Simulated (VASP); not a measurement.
# HfO2 (Fm-3m) in VASP: notebook, part 2 of 2

VASP 6.6.1.

**4. G0W0 quasiparticle levels, PBE**

The input, POSCAR:

```
HfO2
1.0
    0.0000000000      2.5575000000      2.5575000000
    2.5575000000      0.0000000000      2.5575000000
    2.5575000000      2.5575000000      0.0000000000
Hf O
1 2
Direct
    0.0000000000      0.0000000000      0.0000000000
    0.7500000000      0.7500000000      0.7500000000
    0.2500000000      0.2500000000      0.2500000000
```

The input, INCAR.step1:

```
SYSTEM = HfO2
PREC = Accurate
ENCUT = 450
EDIFF = 1E-8
ISMEAR = 0
SIGMA = 0.01
LREAL = .False.
LASPH = .True.
NELM = 80
ALGO = Normal
LWAVE = .True.
LCHARG = .False.
GGA = PE
```

The input, INCAR.step2:

```
SYSTEM = HfO2
PREC = Accurate
ENCUT = 450
EDIFF = 1E-8
ISMEAR = 0
SIGMA = 0.01
LREAL = .False.
LASPH = .True.
NELM = 1
ALGO = Exact
LWAVE = .True.
LCHARG = .False.
GGA = PE
NBANDS = 212
LOPTICS = .True.
ISTART = 1
```

The input, INCAR.step3:

```
SYSTEM = HfO2
PREC = Accurate
ENCUT = 450
EDIFF = 1E-8
ISMEAR = 0
SIGMA = 0.01
LREAL = .False.
LASPH = .True.
ALGO = EVGW0
LWAVE = .False.
LCHARG = .False.
GGA = PE
NELMGW = 1
NBANDS = 212
ENCUTGW = 50
NOMEGA = 48
PRECFOCK = Fast
ISTART = 1
NBANDSGW = 20
```

The input, KPOINTS:

```
Automatic mesh
0
Gamma
  3 3 3
  0 0 0
```

Potentials or basis: VASP PAW PBE potentials, release 64 (Hf_sv_GW, O_GW).

Launch:

```
$ cat potpaw_PBE.64/Hf_sv_GW/POTCAR potpaw_PBE.64/O_GW/POTCAR > POTCAR
$ cp INCAR.step1 INCAR
$ mpirun -np 1 vasp_std > vasp.out
$ cp INCAR.step2 INCAR
$ mpirun -np 1 vasp_std > vasp.out
$ cp INCAR.step3 INCAR
$ mpirun -np 1 vasp_std > vasp.out
```

OUTCAR:

```text
SYSTEM = HfO2
   PREC = Accurate
   ENCUT = 450
   EDIFF = 1E-8
   ISMEAR = 0
   LREAL = .False.
   LASPH = .True.
   GGA = PE
   NELMGW = 1
   ENCUTGW = 50
   PRECFOCK = Fast
   ISTART = 1

 Found      4 irreducible k-points:

 Following reciprocal coordinates:
            Coordinates               Weight
  0.000000  0.000000  0.000000      1.000000
  0.333333  0.000000  0.000000      8.000000
  0.333333  0.333333  0.000000      6.000000
 -0.333333  0.333333  0.000000     12.000000
   k-points           NKPTS =      4   k-points in BZ     NKDIM =     27   number of bands    NBANDS=    212
   number of dos      NEDOS =    301   number of ions     NIONS =      3
   total plane-waves  NPLWV =  21952
[... 54 lines left out ...]
   LRPAFORCE           =     F    calculate RPA forces
   ENCUTGW             =  50.0    cutoff for response function in eV
   ENCUTGWSOFT         =  40.0    soft cutoff for Coulomb kernel in GW response function in eV
   ENCUTLF             =  -1.0    cutoff for local field effects
   NELMGW              =     1    number of iterations in solving QP/BSE equation
   NELMHF              =     1    number of iterations in the inner HF iteration
   NKREDLFX            =     1    NKREDLFY  =   1   NKREDLFZ  =   1
 non-spin polarized calculation
 Gauss-broadening in eV      SIGMA  =   0.01
  energy-cutoff  :      450.00
  volume of cell :       33.46
 maximum number of plane-waves:       745
 NGX is ok and might be reduce to    28
  NGX = 14; NGY = 14; NGZ = 14
   NGX = 13   NGY = 13   NGZ = 13
 maximum number of plane-waves:        28
 NGX is ok and might be reduce to    10

 QP shifts <psi_nk| G(iteration)W_0 |psi_nk>: iteration 1
 for sc-GW calculations column KS-energies equals QP-energies in previous step
 and V_xc(KS)=  KS-energies - (<T + V_ion + V_H > + <T+V_H+V_ion>^1  + <V_x>^1)

 k-point   1 :       0.0000    0.0000    0.0000
  band No.  KS-energies  QP-energies   sigma(KS)   V_xc(KS)     V^pw_x(r,r')   Z            occupation Imag(sigma)

      1     -54.6395     -57.2585     -24.6944     -20.6351     -35.0507       0.6452       2.0000       1.6729
      2     -23.0906     -25.2325     -22.0763     -19.3260     -28.0334       0.7788       2.0000       0.6677
      3     -23.0906     -25.2325     -22.0763     -19.3260     -28.0334       0.7788       2.0000       0.6677
      4     -23.0906     -25.2325     -22.0763     -19.3260     -28.0334       0.7788       2.0000       0.6677
      5     -11.9119     -14.1987     -21.6421     -18.5124     -30.3041       0.7307       2.0000       1.4206
      6      -8.9758     -11.5275     -24.0418     -20.6684     -31.9916       0.7564       2.0000       1.1250
[... 71 lines left out ...]
      6      -9.9690     -12.3959     -23.2407     -20.0050     -31.2561       0.7500       2.0000       1.1693
[... 12 lines left out ...]
     19      19.9029      20.5503     -12.9919     -13.7918      -7.6065       0.8094       0.0000      -0.5154
     20      21.6106      22.5329     -11.4956     -12.6287      -5.9351       0.8139       0.0000      -0.5684
```

OUTCAR.step2:

```text
SYSTEM = HfO2
   PREC = Accurate
   ENCUT = 450
   EDIFF = 1E-8
[... 552 lines left out ...]
  --------------------------------------------------------------------------------------------------------------
     0.00000     5.59319     5.59319     5.59319     0.00000     0.00000     0.00000
     2.93899     6.57049     6.57049     6.57049     0.00000     0.00000     0.00000
     5.87798    10.55491    10.55491    10.55491     0.00000     0.00000     0.00000
     8.81697     0.74979     0.74979     0.74979    -0.00000    -0.00000    -0.00000
    11.75595    -2.32754    -2.32754    -2.32754    -0.00000    -0.00000     0.00000
    14.69494    -0.50080    -0.50080    -0.50080     0.00000     0.00000    -0.00000
[... 92 lines left out ...]
   288.02088     0.98797     0.98797     0.98797    -0.00000    -0.00000     0.00000
   290.95986     0.98822     0.98822     0.98822    -0.00000    -0.00000     0.00000
```

Run time: 26 s. Hardware: 1 thread of Intel Xeon 6975P-C (Granite Rapids), shared host; peak memory 0.22 GiB.

The run converged, but some of its settings lie outside the range that counts as converged, so its numbers aren't taken as properties of the crystal.

Results:

* Band gap on the k mesh, mean-field level: 4.40 eV, direct
* Quasiparticle gap: 5.94 eV
* Least direct quasiparticle gap: 5.96 eV

Caveat: the k mesh is coarse (spacing up to 0.71 Å⁻¹), so the values aren't converged; bands, screening cutoff and mesh are small and nothing is extrapolated, so the quasiparticle values aren't converged; spin-orbit coupling is left out, which moves the levels of the heavy elements; an odd mesh through Γ misses points on the zone boundary, where band edges often lie.

**5. G0W0 quasiparticle levels, PBE**

POSCAR is that of step 4.

INCAR.step1 is that of step 4.

INCAR.step2 is that of step 4.

INCAR.step3, as its differences from that of step 4:

```diff
@@ -14,3 +14,3 @@
 NBANDS = 212
-ENCUTGW = 50
+ENCUTGW = 75
 NOMEGA = 48
```

KPOINTS is that of step 4.

Potentials or basis: VASP PAW PBE potentials, release 64 (Hf_sv_GW, O_GW).

Launch:

```
$ cat potpaw_PBE.64/Hf_sv_GW/POTCAR potpaw_PBE.64/O_GW/POTCAR > POTCAR
$ cp INCAR.step1 INCAR
$ mpirun -np 1 vasp_std > vasp.out
$ cp INCAR.step2 INCAR
$ mpirun -np 1 vasp_std > vasp.out
$ cp INCAR.step3 INCAR
$ mpirun -np 1 vasp_std > vasp.out
```

OUTCAR:

```text
SYSTEM = HfO2
   PREC = Accurate
   ENCUT = 450
   EDIFF = 1E-8
   ISMEAR = 0
   LREAL = .False.
   LASPH = .True.
   GGA = PE
   NELMGW = 1
   ENCUTGW = 75
   PRECFOCK = Fast
   ISTART = 1

 Found      4 irreducible k-points:

 Following reciprocal coordinates:
            Coordinates               Weight
  0.000000  0.000000  0.000000      1.000000
  0.333333  0.000000  0.000000      8.000000
  0.333333  0.333333  0.000000      6.000000
 -0.333333  0.333333  0.000000     12.000000
   k-points           NKPTS =      4   k-points in BZ     NKDIM =     27   number of bands    NBANDS=    212
   number of dos      NEDOS =    301   number of ions     NIONS =      3
   total plane-waves  NPLWV =  21952
[... 54 lines left out ...]
   LRPAFORCE           =     F    calculate RPA forces
   ENCUTGW             =  75.0    cutoff for response function in eV
   ENCUTGWSOFT         =  60.0    soft cutoff for Coulomb kernel in GW response function in eV
   ENCUTLF             =  -1.0    cutoff for local field effects
   NELMGW              =     1    number of iterations in solving QP/BSE equation
   NELMHF              =     1    number of iterations in the inner HF iteration
   NKREDLFX            =     1    NKREDLFY  =   1   NKREDLFZ  =   1
 non-spin polarized calculation
 Gauss-broadening in eV      SIGMA  =   0.01
  energy-cutoff  :      450.00
  volume of cell :       33.46
 maximum number of plane-waves:       745
 NGX is ok and might be reduce to    28
  NGX = 14; NGY = 14; NGZ = 14
   NGX = 13   NGY = 13   NGZ = 13
 maximum number of plane-waves:        59
 NGX is ok and might be reduce to    14

 QP shifts <psi_nk| G(iteration)W_0 |psi_nk>: iteration 1
 for sc-GW calculations column KS-energies equals QP-energies in previous step
 and V_xc(KS)=  KS-energies - (<T + V_ion + V_H > + <T+V_H+V_ion>^1  + <V_x>^1)

 k-point   1 :       0.0000    0.0000    0.0000
  band No.  KS-energies  QP-energies   sigma(KS)   V_xc(KS)     V^pw_x(r,r')   Z            occupation Imag(sigma)

      1     -54.6395     -56.2747     -23.2708     -20.6351     -35.0507       0.6204       2.0000       1.8429
      2     -23.0906     -25.2032     -22.0552     -19.3260     -28.0334       0.7741       2.0000       0.6625
      3     -23.0906     -25.2032     -22.0552     -19.3260     -28.0334       0.7741       2.0000       0.6625
      4     -23.0906     -25.2032     -22.0552     -19.3260     -28.0334       0.7741       2.0000       0.6625
      5     -11.9119     -13.8617     -21.2360     -18.5124     -30.3041       0.7159       2.0000       1.4387
      6      -8.9758     -10.9588     -23.3489     -20.6684     -31.9916       0.7398       2.0000       1.1712
[... 71 lines left out ...]
      6      -9.9690     -11.9438     -22.6961     -20.0050     -31.2561       0.7338       2.0000       1.2003
[... 12 lines left out ...]
     19      19.9029      20.4475     -13.1173     -13.7918      -7.6065       0.8073       0.0000      -0.5401
     20      21.6106      22.4881     -11.5473     -12.6287      -5.9351       0.8114       0.0000      -0.5792
```

Wall time 26 s (1 thread of Intel Xeon 6975P-C (Granite Rapids), shared host); peak memory 0.22 GiB.

These settings aren't checked as converged: the numbers below hold their error.

What came out:

- Band gap on the k mesh, mean-field level: 4.40 eV, direct
- Quasiparticle gap: 5.84 eV
- Least direct quasiparticle gap: 5.85 eV

Caveat: the k mesh is coarse (spacing up to 0.71 Å⁻¹), so the values aren't converged; bands, screening cutoff and mesh are small and nothing is extrapolated, so the quasiparticle values aren't converged; spin-orbit coupling is left out, which moves the levels of the heavy elements; an odd mesh through Γ misses points on the zone boundary, where band edges often lie.
